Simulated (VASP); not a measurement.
# TlIO3 (Pm-3m) in VASP: relaxation of the atoms with PBEsol

Aim: the relaxation of the atoms of TlIO3 with PBEsol.

Everything below comes from runs of VASP 6.6.1. Logs are shortened: lines on timing, memory, paths and dates and some standing lists are left out, and cuts for length are marked.

## (1) The cell of the first run

Symmetry: Pm-3m, No. 221, cubic system. The conventional cell has a = 4.250 Å, b = 4.250 Å, c = 4.250 Å, α = 90.00°, β = 90.00°, γ = 90.00°. Within 4.0 Å of Tl (site symmetry m-3m) lie 12 O at 3.00 Å and 8 I at 3.68 Å. Within 2.8 Å of I (site symmetry m-3m) lie 6 O at 2.12 Å. Within 2.8 Å of O (site symmetry 4/mmm) lie 2 I at 2.12 Å.

## (2) Relaxation of the atoms, PBEsol

Contents of INCAR:

```
PREC = Accurate
ENCUT = 520
EDIFF = 1E-7
ISMEAR = 0
SIGMA = 0.01
LREAL = F
LASPH = T
NELM = 120
ALGO = Normal
ISIF = 2
LWAVE = F
LCHARG = F
GGA = PS
IBRION = 2
NSW = 80
EDIFFG = -0.01
GGA_COMPAT = F
NELMIN = 4
```

Contents of KPOINTS:

```
Automatic mesh
0
Gamma
  3 3 3
```

Contents of POSCAR:

```
TlIO3
1.0
    4.2496670000      0.0000000000      0.0000000000
    0.0000000000      4.2496670000      0.0000000000
    0.0000000000      0.0000000000      4.2496670000
Tl I O
1 1 3
Direct
    0.0000000000      0.0000000000      0.0000000000
    0.5000000000      0.5000000000      0.5000000000
    0.5000000000      0.0000000000      0.5000000000
    0.5000000000      0.5000000000      0.0000000000
    0.0000000000      0.5000000000      0.5000000000
```

Potentials or basis: VASP PAW PBE potentials, release 64 (Tl_d, I, O).

The run is started by

```console
> cat potpaw_PBE.64/Tl_d/POTCAR potpaw_PBE.64/I/POTCAR potpaw_PBE.64/O/POTCAR > POTCAR
> mpirun -np 1 vasp_std > vasp.out
```

OUTCAR:

```text
PREC = Accurate
   ENCUT = 520
   EDIFF = 1E-7
   ISMEAR = 0
   LREAL = F
   LASPH = T
   NELM = 120
   ISIF = 2
   GGA = PS
   IBRION = 2
   NSW = 80
   EDIFFG = -0.01
   NELMIN = 4

 ion  position               nearest neighbor table
   1  0.000  0.000  0.000-   3 3.00   4 3.00   5 3.00   3 3.00   5 3.00   4 3.00   5 3.00   5 3.00
                             3 3.00   4 3.00   3 3.00   4 3.00   2 3.68   2 3.68   2 3.68   2 3.68
   2  0.500  0.500  0.500-   3 2.12   4 2.12   5 2.12   4 2.12   3 2.12   5 2.12   1 3.68   1 3.68
                             1 3.68   1 3.68   1 3.68   1 3.68   1 3.68   1 3.68
   3  0.500  0.000  0.500-   2 2.12   2 2.12   1 3.00   1 3.00   1 3.00   1 3.00
   4  0.500  0.500  0.000-   2 2.12   2 2.12   1 3.00   1 3.00   1 3.00   1 3.00
   5  0.000  0.500  0.500-   2 2.12   2 2.12   1 3.00   1 3.00   1 3.00   1 3.00

  LATTYP: Found a simple cubic cell.
 ALAT       =     4.2496670000

  Lattice vectors:

 A1 = (   4.2496670000,   0.0000000000,   0.0000000000)
 A2 = (   0.0000000000,   4.2496670000,   0.0000000000)
 A3 = (   0.0000000000,   0.0000000000,   4.2496670000)

Analysis of symmetry for initial positions (statically):
=====================================================================
 Subroutine PRICEL returns:
 Original cell was already a primitive cell.

 Routine SETGRP: Setting up the symmetry group for a
 simple cubic supercell.

 Subroutine GETGRP returns: Found 48 space group operations
 (whereof 48 operations were pure point group operations)
 out of a pool of 48 trial point group operations.

The static configuration has the point symmetry O_h .

Analysis of symmetry for dynamics (positions and initial velocities):
=====================================================================
 Subroutine PRICEL returns:
 Original cell was already a primitive cell.

 Routine SETGRP: Setting up the symmetry group for a
 simple cubic supercell.

 Subroutine GETGRP returns: Found 48 space group operations
 (whereof 48 operations were pure point group operations)
 out of a pool of 48 trial point group operations.

The dynamic configuration has the point symmetry O_h .

 Subroutine INISYM returns: Found 48 space group operations
 (whereof 48 operations are pure point group operations),
 and found     1 'primitive' translations

----------------------------------------------------------------------------------------

                                     Primitive cell

  volume of cell :      76.7476

  direct lattice vectors                    reciprocal lattice vectors
     4.249667000  0.000000000  0.000000000     0.235312555  0.000000000  0.000000000
     0.000000000  4.249667000  0.000000000     0.000000000  0.235312555  0.000000000
     0.000000000  0.000000000  4.249667000     0.000000000  0.000000000  0.235312555

  length of vectors
     4.249667000  4.249667000  4.249667000     0.235312555  0.235312555  0.235312555

  position of ions in fractional coordinates (direct lattice)
     0.000000000  0.000000000  0.000000000
     0.500000000  0.500000000  0.500000000
     0.500000000  0.000000000  0.500000000
     0.500000000  0.500000000  0.000000000
     0.000000000  0.500000000  0.500000000

  ion indices of the primitive-cell ions
   primitive index   ion index
                 1           1
                 2           2
                 3           3
                 4           4
                 5           5

----------------------------------------------------------------------------------------

 KPOINTS: Automatic mesh

Automatic generation of k-mesh.
 Grid dimensions read from file:
 generate k-points for:    3    3    3

 Generating k-lattice:

  Cartesian coordinates                     Fractional coordinates (reciprocal lattice)
     0.078437518  0.000000000  0.000000000     0.333333333  0.000000000  0.000000000
     0.000000000  0.078437518  0.000000000     0.000000000  0.333333333  0.000000000
     0.000000000  0.000000000  0.078437518     0.000000000  0.000000000  0.333333333

  Length of vectors
     0.078437518  0.078437518  0.078437518

  Shift w.r.t. Gamma in fractional coordinates (k-lattice)
     0.000000000  0.000000000  0.000000000

 Subroutine IBZKPT returns following result:
 ===========================================

 Found      4 irreducible k-points:

 Following reciprocal coordinates:
            Coordinates               Weight
  0.000000  0.000000  0.000000      1.000000
  0.333333  0.000000  0.000000      6.000000
  0.333333  0.333333  0.000000     12.000000
  0.333333  0.333333  0.333333      8.000000
   k-points           NKPTS =      4   k-points in BZ     NKDIM =      4   number of bands    NBANDS=     23
   number of dos      NEDOS =    301   number of ions     NIONS =      5
   total plane-waves  NPLWV =  32768
   dimension x,y,z NGX =    32 NGY =   32 NGZ =   32
   dimension x,y,z NGXF=    64 NGYF=   64 NGZF=   64
   ions per type =               1   1   3
   NGX,Y,Z   is equivalent  to a cutoff of  12.52, 12.52, 12.52 a.u.
   NGXF,Y,Z  is equivalent  to a cutoff of  25.04, 25.04, 25.04 a.u.
 SYSTEM =  unknown system
   PREC   = accura    normal or accurate (medium, high low for compatibility)
   ISTART =      0    job   : 0-new  1-cont  2-samecut
   ICHARG =      2    charge: 1-file 2-atom 10-const
   ISPIN  =      1    spin polarized calculation?
   LNONCOLLINEAR =      F non collinear calculations
   LSORBIT =      F    spin-orbit coupling
   LASPH  =      T    aspherical Exc in radial PAW
   ENCUT  =  520.0 eV  38.22 Ry    6.18 a.u.   7.90  7.90  7.90*2*pi/ulx,y,z
   NELM   =    120;   NELMIN=  4; NELMDL= -5     # of ELM steps
   EDIFF  = 0.1E-06   stopping-criterion for ELM
   LREAL  =      F    real-space projection
   EDIFFG = -.1E-01   stopping-criterion for IOM
   NSW    =     80    number of steps for IOM
   IBRION =      2    ionic relax: 0-MD 1-quasi-New 2-CG
   NFREE  =      1    steps in history (QN), initial steepest desc. (CG)
   ISIF   =      2    stress and relaxation
   ISYM   =      2    0-nonsym 1-usesym 2-fastsym
   POTIM  = 0.5000    time-step for ionic-motion
   TEBEG  =    0.0;   TEEND  =   0.0 temperature during run
   PSTRESS=    0.0 pullay stress
   NELECT =      38.0000    total number of electrons
   NUPDOWN=      -1.0000    fix difference up-down
   EMIN   =  10.00;   EMAX   =-10.00  energy-range for DOS
   EFERMI =   0.00;   METHOD = LEGACY
   ISMEAR =     0;   SIGMA  =   0.01  broadening in eV -4-tet -1-fermi 0-gaus
   EFERMI_NEDOS =   21; number of points for ismear=-14 and -15
   IALGO  =     38    algorithm
   IMIX   =      4    mixing-type and parameters
     AMIX     =   0.40;   BMIX     =  1.00
     AMIX_MAG =   1.60;   BMIX_MAG =  1.00
  volume/ion in A,a.u.               =      15.35       103.58
  Fermi-wavevector in a.u.,A,eV,Ry     =   1.295133  2.447447 22.822007  1.677370
  Thomas-Fermi vector in A             =   2.426672
   LORBIT       =      0    0 simple, 1 ext, 2 COOP (PROOUT), +10 PAW based schemes
   GGA     = PS    functional components
   LHFCALC =     F    Hartree Fock is set to
   AEXX    =    0.0000 exact exchange contribution
   IVDW    =     0    specifies the selected vdW correction
   LEPSILON=     F    determine dielectric tensor
   LRPA    =     F    only Hartree local field effects (RPA)
 conjugate gradient relaxation of ions
 non-spin polarized calculation
 Gauss-broadening in eV      SIGMA  =   0.01
  energy-cutoff  :      520.00
  volume of cell :       76.75
 maximum number of plane-waves:      2103
 NGX is ok and might be reduce to    32
   NGX = 15   NGY = 15   NGZ = 15

 number of electron      37.9999993 magnetization

 Free energy of the ion-electron system (eV)
  ---------------------------------------------------
  ext. energy  EPLUGINS =         0.00000000
  ---------------------------------------------------
  free energy    TOTEN  =       -22.33240030 eV

  energy without entropy =      -22.33240030  energy(sigma->0) =      -22.33240030

 E-fermi :   5.1747     XC(G=0): -10.8328

 val. band max:        5.0777200161   @ k =   0.3333   0.3333   0.0000
 cond. band min:       7.2909256174   @ k =   0.3333   0.3333   0.3333
 fundamental gap:      2.2132056013
 Fermi energy:         5.1747488546

 k-point     1 :       0.0000    0.0000    0.0000
  band No.  band energies     occupation
      1     -14.7779      2.00000
      2     -11.6201      2.00000
      3     -11.6201      2.00000
      4      -4.5349      2.00000
      5      -3.7642      2.00000
      6      -3.7642      2.00000
[... 15 lines left out ...]
     22      11.5780      0.00000
     23      13.3277      0.00000

 k-point     2 :       0.3333    0.0000    0.0000
  band No.  band energies     occupation
      1     -14.3665      2.00000
      2     -12.2052      2.00000
      3     -11.6043      2.00000
      4      -6.2173      2.00000
      5      -3.8874      2.00000
      6      -3.8874      2.00000
[... 15 lines left out ...]
     22      11.0819      0.00000
     23      11.0819      0.00000

 k-point     3 :       0.3333    0.3333    0.0000
  band No.  band energies     occupation
      1     -13.9132      2.00000
      2     -12.2504      2.00000
      3     -12.0376      2.00000
      4      -7.6053      2.00000
      5      -3.8333      2.00000
      6      -3.8013      2.00000
[... 15 lines left out ...]
     22      10.4459      0.00000
     23      10.5518      0.00000

 k-point     4 :       0.3333    0.3333    0.3333
  band No.  band energies     occupation
      1     -13.4211      2.00000
      2     -12.2402      2.00000
      3     -12.2402      2.00000
      4      -9.1422      2.00000
      5      -3.7579      2.00000
      6      -3.7579      2.00000
[... 15 lines left out ...]
     22       8.5486      0.00000
     23      10.7604      0.00000

------------------------ aborting loop because EDIFF is reached ----------------------------------------

  FORCE on cell =-STRESS in cart. coord.  units (eV):
  Direction    XX          YY          ZZ          XY          YZ          ZX
  --------------------------------------------------------------------------------------
  -------------------------------------------------------------------------------------
  Total       -2.8138879     -2.8138879     -2.8138879     -0.0000000     -0.0000000     -0.0000000
  in kB      -58.7425326    -58.7425326    -58.7425326     -0.0000000     -0.0000000     -0.0000000
  external PRESSURE =     -58.7425326 kB  Pullay stress =       0.0000000 kB

 VOLUME and BASIS-vectors are now :
 -----------------------------------------------------------------------------
  energy-cutoff  :      520.00
  volume of cell :       76.75
      direct lattice vectors                 reciprocal lattice vectors
     4.249667000  0.000000000  0.000000000     0.235312555  0.000000000  0.000000000
     0.000000000  4.249667000  0.000000000     0.000000000  0.235312555  0.000000000
     0.000000000  0.000000000  4.249667000     0.000000000  0.000000000  0.235312555

 POSITION                                       TOTAL-FORCE (eV/Angst)
 -----------------------------------------------------------------------------------
      0.00000      0.00000      0.00000         0.000000      0.000000      0.000000
      2.12483      2.12483      2.12483         0.000000      0.000000      0.000000
      2.12483      0.00000      2.12483         0.000000      0.000000      0.000000
      2.12483      2.12483      0.00000         0.000000      0.000000      0.000000
      0.00000      2.12483      2.12483         0.000000      0.000000      0.000000
 -----------------------------------------------------------------------------------
    total drift:                                0.000000     -0.000000     -0.000000

  FREE ENERGIE OF THE ION-ELECTRON SYSTEM (eV)
  ---------------------------------------------------
  free  energy   TOTEN  =       -22.3324002984 eV

  energy  without entropy=      -22.3324002984  energy(sigma->0) =      -22.33240030

 reached required accuracy - stopping structural energy minimisation
```

It took 18 s on 1 thread of Intel Xeon 8481C, shared host; peak memory 0.18 GiB.

Results:

| Quantity | Value |
| --- | --- |
| Free energy | -22.3324 eV |
| Pressure after relaxing | -5.9 GPa |
| Band gap on the k mesh | 2.21 eV (least direct gap 2.82 eV) |

Final structure:
```
Tl I O
1.0
     4.24967    0.00000    0.00000
     0.00000    4.24967    0.00000
     0.00000    0.00000    4.24967
Tl I O
1 1 3
Direct
  0.00000 0.00000 0.00000
  0.50000 0.50000 0.50000
  0.50000 0.00000 0.50000
  0.50000 0.50000 0.00000
  0.00000 0.50000 0.50000
```

Caveat: the k points lie up to 0.49 Å⁻¹ apart; the relaxation stopped at its first step, so nothing moved; the PAW data sets were made with another functional, which shifts forces and pressure a little; spin-orbit coupling is left out, which moves the levels of the heavy elements; an odd mesh through Γ misses points on the zone boundary, where band edges can lie.
